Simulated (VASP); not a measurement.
# GdZn (Pm-3m) in VASP: single point with LDA

Aim: the single point of GdZn with LDA.

All numbers are computed with VASP 6.6.1; they aren't measurements. Logs are shortened: lines on timing, memory, paths and dates and some standing lists are left out, and cuts for length are marked.

## Step 1: The cell of the first run

The structure is cubic, space group Pm-3m (No. 221). The conventional cell has a = 3.618 Å, b = 3.618 Å, c = 3.618 Å, α = 90.00°, β = 90.00°, γ = 90.00°. Gd (site symmetry m-3m) has 8 Zn at 3.13 Å and 6 Gd at 3.62 Å within 4.1 Å. Zn (site symmetry m-3m) has 8 Gd at 3.13 Å and 6 Zn at 3.62 Å within 4.1 Å.

## Step 2: Single point, LDA, collinear spin, ferromagnetic start

INCAR reads:

```
SYSTEM = GdZn
PREC = Accurate
ENCUT = 600
EDIFF = 1E-6
ISMEAR = -1
SIGMA = 0.05
LREAL = .False.
LASPH = .True.
NELM = 200
ALGO = Normal
ISIF = 2
LWAVE = .False.
LCHARG = .False.
ISPIN = 2
MAGMOM = 7 0
LORBIT = 11
LMAXMIX = 6
GGA = CA
NBANDS = 26
GGA_COMPAT = .False.
```

KPOINTS reads:

```
Automatic mesh
0
Gamma
  9 9 9
  0 0 0
```

POSCAR reads:

```
GdZn
1.0
    3.6180000000      0.0000000000      0.0000000000
    0.0000000000      3.6180000000      0.0000000000
    0.0000000000      0.0000000000      3.6180000000
Gd Zn
1 1
Direct
    0.0000000000      0.0000000000      0.0000000000
    0.5000000000      0.5000000000      0.5000000000
```

Potentials or basis: VASP PAW PBE potentials, release 64 (Gd, Zn).

Run with:

```sh
$ cat potpaw_PBE.64/Gd/POTCAR potpaw_PBE.64/Zn/POTCAR > POTCAR
$ mpirun -np 1 vasp_std > vasp.out
```

OUTCAR:

```text
SYSTEM = GdZn
   PREC = Accurate
   ENCUT = 600
   EDIFF = 1E-6
   ISMEAR = -1
   LREAL = .False.
   LASPH = .True.
   NELM = 200
   ISIF = 2
   ISPIN = 2
   LORBIT = 11
   GGA = CA

 ion  position               nearest neighbor table
   1  0.000  0.000  0.000-   2 3.13   2 3.13   2 3.13   2 3.13   2 3.13   2 3.13   2 3.13   2 3.13

   2  0.500  0.500  0.500-   1 3.13   1 3.13   1 3.13   1 3.13   1 3.13   1 3.13   1 3.13   1 3.13

  LATTYP: Found a simple cubic cell.
 ALAT       =     3.6180000000

  Lattice vectors:

 A1 = (   3.6180000000,   0.0000000000,   0.0000000000)
 A2 = (   0.0000000000,   3.6180000000,   0.0000000000)
 A3 = (   0.0000000000,   0.0000000000,   3.6180000000)

Analysis of symmetry for initial positions (statically):
=====================================================================
 Subroutine PRICEL returns:
 Original cell was already a primitive cell.

 Routine SETGRP: Setting up the symmetry group for a
 simple cubic supercell.

 Subroutine GETGRP returns: Found 48 space group operations
 (whereof 48 operations were pure point group operations)
 out of a pool of 48 trial point group operations.

The static configuration has the point symmetry O_h .

Analysis of symmetry for dynamics (positions and initial velocities):
=====================================================================
 Subroutine PRICEL returns:
 Original cell was already a primitive cell.

 Routine SETGRP: Setting up the symmetry group for a
 simple cubic supercell.

 Subroutine GETGRP returns: Found 48 space group operations
 (whereof 48 operations were pure point group operations)
 out of a pool of 48 trial point group operations.

The dynamic configuration has the point symmetry O_h .

Analysis of structural, dynamic, and magnetic symmetry:
=====================================================================
 Subroutine PRICEL returns:
 Original cell was already a primitive cell.

 Routine SETGRP: Setting up the symmetry group for a
 simple cubic supercell.

 Subroutine GETGRP returns: Found 48 space group operations
 (whereof 48 operations were pure point group operations)
 out of a pool of 48 trial point group operations.

The overall configuration has the point symmetry O_h .

 Subroutine INISYM returns: Found 48 space group operations
 (whereof 48 operations are pure point group operations),
 and found     1 'primitive' translations

[... 109 lines left out ...]
   ISMEAR =    -1;   SIGMA  =   0.05  broadening in eV -4-tet -1-fermi 0-gaus
   EFERMI_NEDOS =   21; number of points for ismear=-14 and -15
   IALGO  =     38    algorithm
   IMIX   =      4    mixing-type and parameters
     AMIX     =   0.40;   BMIX     =  1.00
     AMIX_MAG =   1.60;   BMIX_MAG =  1.00
  volume/ion in A,a.u.               =      23.68       159.80
  Fermi-wavevector in a.u.,A,eV,Ry     =   1.405983  2.656922 26.895830  1.976788
  Thomas-Fermi vector in A             =   2.528389
   LORBIT       =     11    0 simple, 1 ext, 2 COOP (PROOUT), +10 PAW based schemes
   GGA     = CA    functional components
   LHFCALC =     F    Hartree Fock is set to
   AEXX    =    0.0000 exact exchange contribution
   IVDW    =     0    specifies the selected vdW correction
   LEPSILON=     F    determine dielectric tensor
   LRPA    =     F    only Hartree local field effects (RPA)
 spin polarized calculation
  energy-cutoff  :      600.00
  volume of cell :       47.36
 maximum number of plane-waves:      1596
 NGX is ok and might be reduce to    30
   NGX = 15   NGY = 15   NGZ = 15

 number of electron      29.9999999 magnetization       7.2422735

 Free energy of the ion-electron system (eV)
  ---------------------------------------------------
  ext. energy  EPLUGINS =         0.00000000
  ---------------------------------------------------
  free energy    TOTEN  =       -14.19101853 eV

  energy without entropy =      -14.17138353  energy(sigma->0) =      -14.18120103

 E-fermi :   2.5934     XC(G=0): -10.8827

 val. band max:        2.5800147662   @ k =   0.3333   0.3333   0.1111
 cond. band min:       2.6351889424   @ k =   0.3333   0.2222   0.1111
 fundamental gap:      0.0551741762
 Fermi energy:         2.5934240827

 spin component 1

 k-point     1 :       0.0000    0.0000    0.0000
  band No.  band energies     occupation
      1     -42.0976      1.00000
      2     -19.5266      1.00000
      3     -19.5266      1.00000
      4     -19.5266      1.00000
      5      -4.5495      1.00000
      6      -4.5495      1.00000
[... 685 lines left out ...]
     25      10.0719      0.00000
     26      11.4542      0.00000

 [... further k-points ...]

 spin component 2

 k-point     1 :       0.0000    0.0000    0.0000
  band No.  band energies     occupation
      1     -39.2312      1.00000
      2     -17.3765      1.00000
      3     -17.3765      1.00000
      4     -17.3765      1.00000
      5      -4.5277      1.00000
      6      -4.5277      1.00000
[... 685 lines left out ...]
     25      10.9089      0.00000
     26      12.1363      0.00000

 [... further k-points ...]
[... 5 lines left out ...]
  --------------------------------------------------------------------------------------
  -------------------------------------------------------------------------------------
  Total       -1.6899129     -1.6899129     -1.6899129     -0.0000000     -0.0000000      0.0000000
  in kB      -57.1701355    -57.1701355    -57.1701355     -0.0000000     -0.0000000      0.0000000
  external PRESSURE =     -57.1701355 kB  Pullay stress =       0.0000000 kB

 VOLUME and BASIS-vectors are now :
 -----------------------------------------------------------------------------
  energy-cutoff  :      600.00
  volume of cell :       47.36
      direct lattice vectors                 reciprocal lattice vectors
     3.618000000  0.000000000  0.000000000     0.276395799  0.000000000  0.000000000
     0.000000000  3.618000000  0.000000000     0.000000000  0.276395799  0.000000000
     0.000000000  0.000000000  3.618000000     0.000000000  0.000000000  0.276395799

 POSITION                                       TOTAL-FORCE (eV/Angst)
 -----------------------------------------------------------------------------------
      0.00000      0.00000      0.00000         0.000000      0.000000      0.000000
      1.80900      1.80900      1.80900         0.000000      0.000000      0.000000
 -----------------------------------------------------------------------------------
    total drift:                                0.000000      0.000000      0.000000

  FREE ENERGIE OF THE ION-ELECTRON SYSTEM (eV)
  ---------------------------------------------------
  free  energy   TOTEN  =       -14.1910185285 eV

  energy  without entropy=      -14.1713835334  energy(sigma->0) =      -14.18120103

 total charge

# of ion       s       p       d       f       tot
--------------------------------------------------
    1        2.047   5.554   0.532   7.054  15.188
    2        0.700   0.396   9.697   0.000  10.792
--------------------------------------------------
tot          2.747   5.950  10.229   7.054  25.979

 magnetization (x)

# of ion       s       p       d       f       tot
--------------------------------------------------
    1        0.002  -0.048   0.152   6.729   6.835
    2       -0.020   0.014   0.009   0.000   0.003
--------------------------------------------------
tot         -0.018  -0.034   0.161   6.729   6.838
```

OSZICAR:

```text
N       E                     dE             d eps       ncg     rms          rms(c)
DAV:   1     0.181264221582E+03    0.18126E+03   -0.12415E+04  4888   0.634E+03
DAV:   2     0.176301231805E+02   -0.16363E+03   -0.13784E+03  4764   0.398E+02
[... 16 lines left out ...]
DAV:  19    -0.141910463616E+02    0.36161E-03   -0.59049E-04  4936   0.698E-01    0.325E-01
DAV:  20    -0.141910270525E+02    0.19309E-04   -0.41408E-05  6396   0.141E-01    0.223E-01
DAV:  21    -0.141910260157E+02    0.10368E-05   -0.61050E-06  5672   0.140E-02    0.192E-01
DAV:  22    -0.141910202672E+02    0.57485E-05   -0.51959E-06  4046   0.634E-02    0.556E-02
DAV:  23    -0.141910187314E+02    0.15358E-05   -0.95243E-06  4862   0.927E-02    0.360E-02
DAV:  24    -0.141910185285E+02    0.20285E-06   -0.97063E-07  2482   0.260E-02
   1 F= -.14191019E+02 E0= -.14181201E+02  d E =-.196350E-01  mag=     7.2423
```

Run time: 4.2 min. Hardware: 1 thread of Intel Xeon (Emerald Rapids), shared host; peak memory 0.23 GiB.

Results:

```yaml
Free_energy: -14.1910 eV
Pressure: -5.7 GPa
Net_moment: 7.24 μB per cell
Site_moments: Gd +6.83; Zn +0.00 μB
Valence_electrons_inside_the_program's_atomic_spheres: Gd 15.19; Zn 10.79
```

Caveat: the cell stands under tension; the PAW data sets were made with another functional, which shifts forces and pressure a little; spin-orbit coupling is left out, which moves the levels of the heavy elements; semilocal functionals describe open f shells poorly, which spoils levels, moments and volumes.
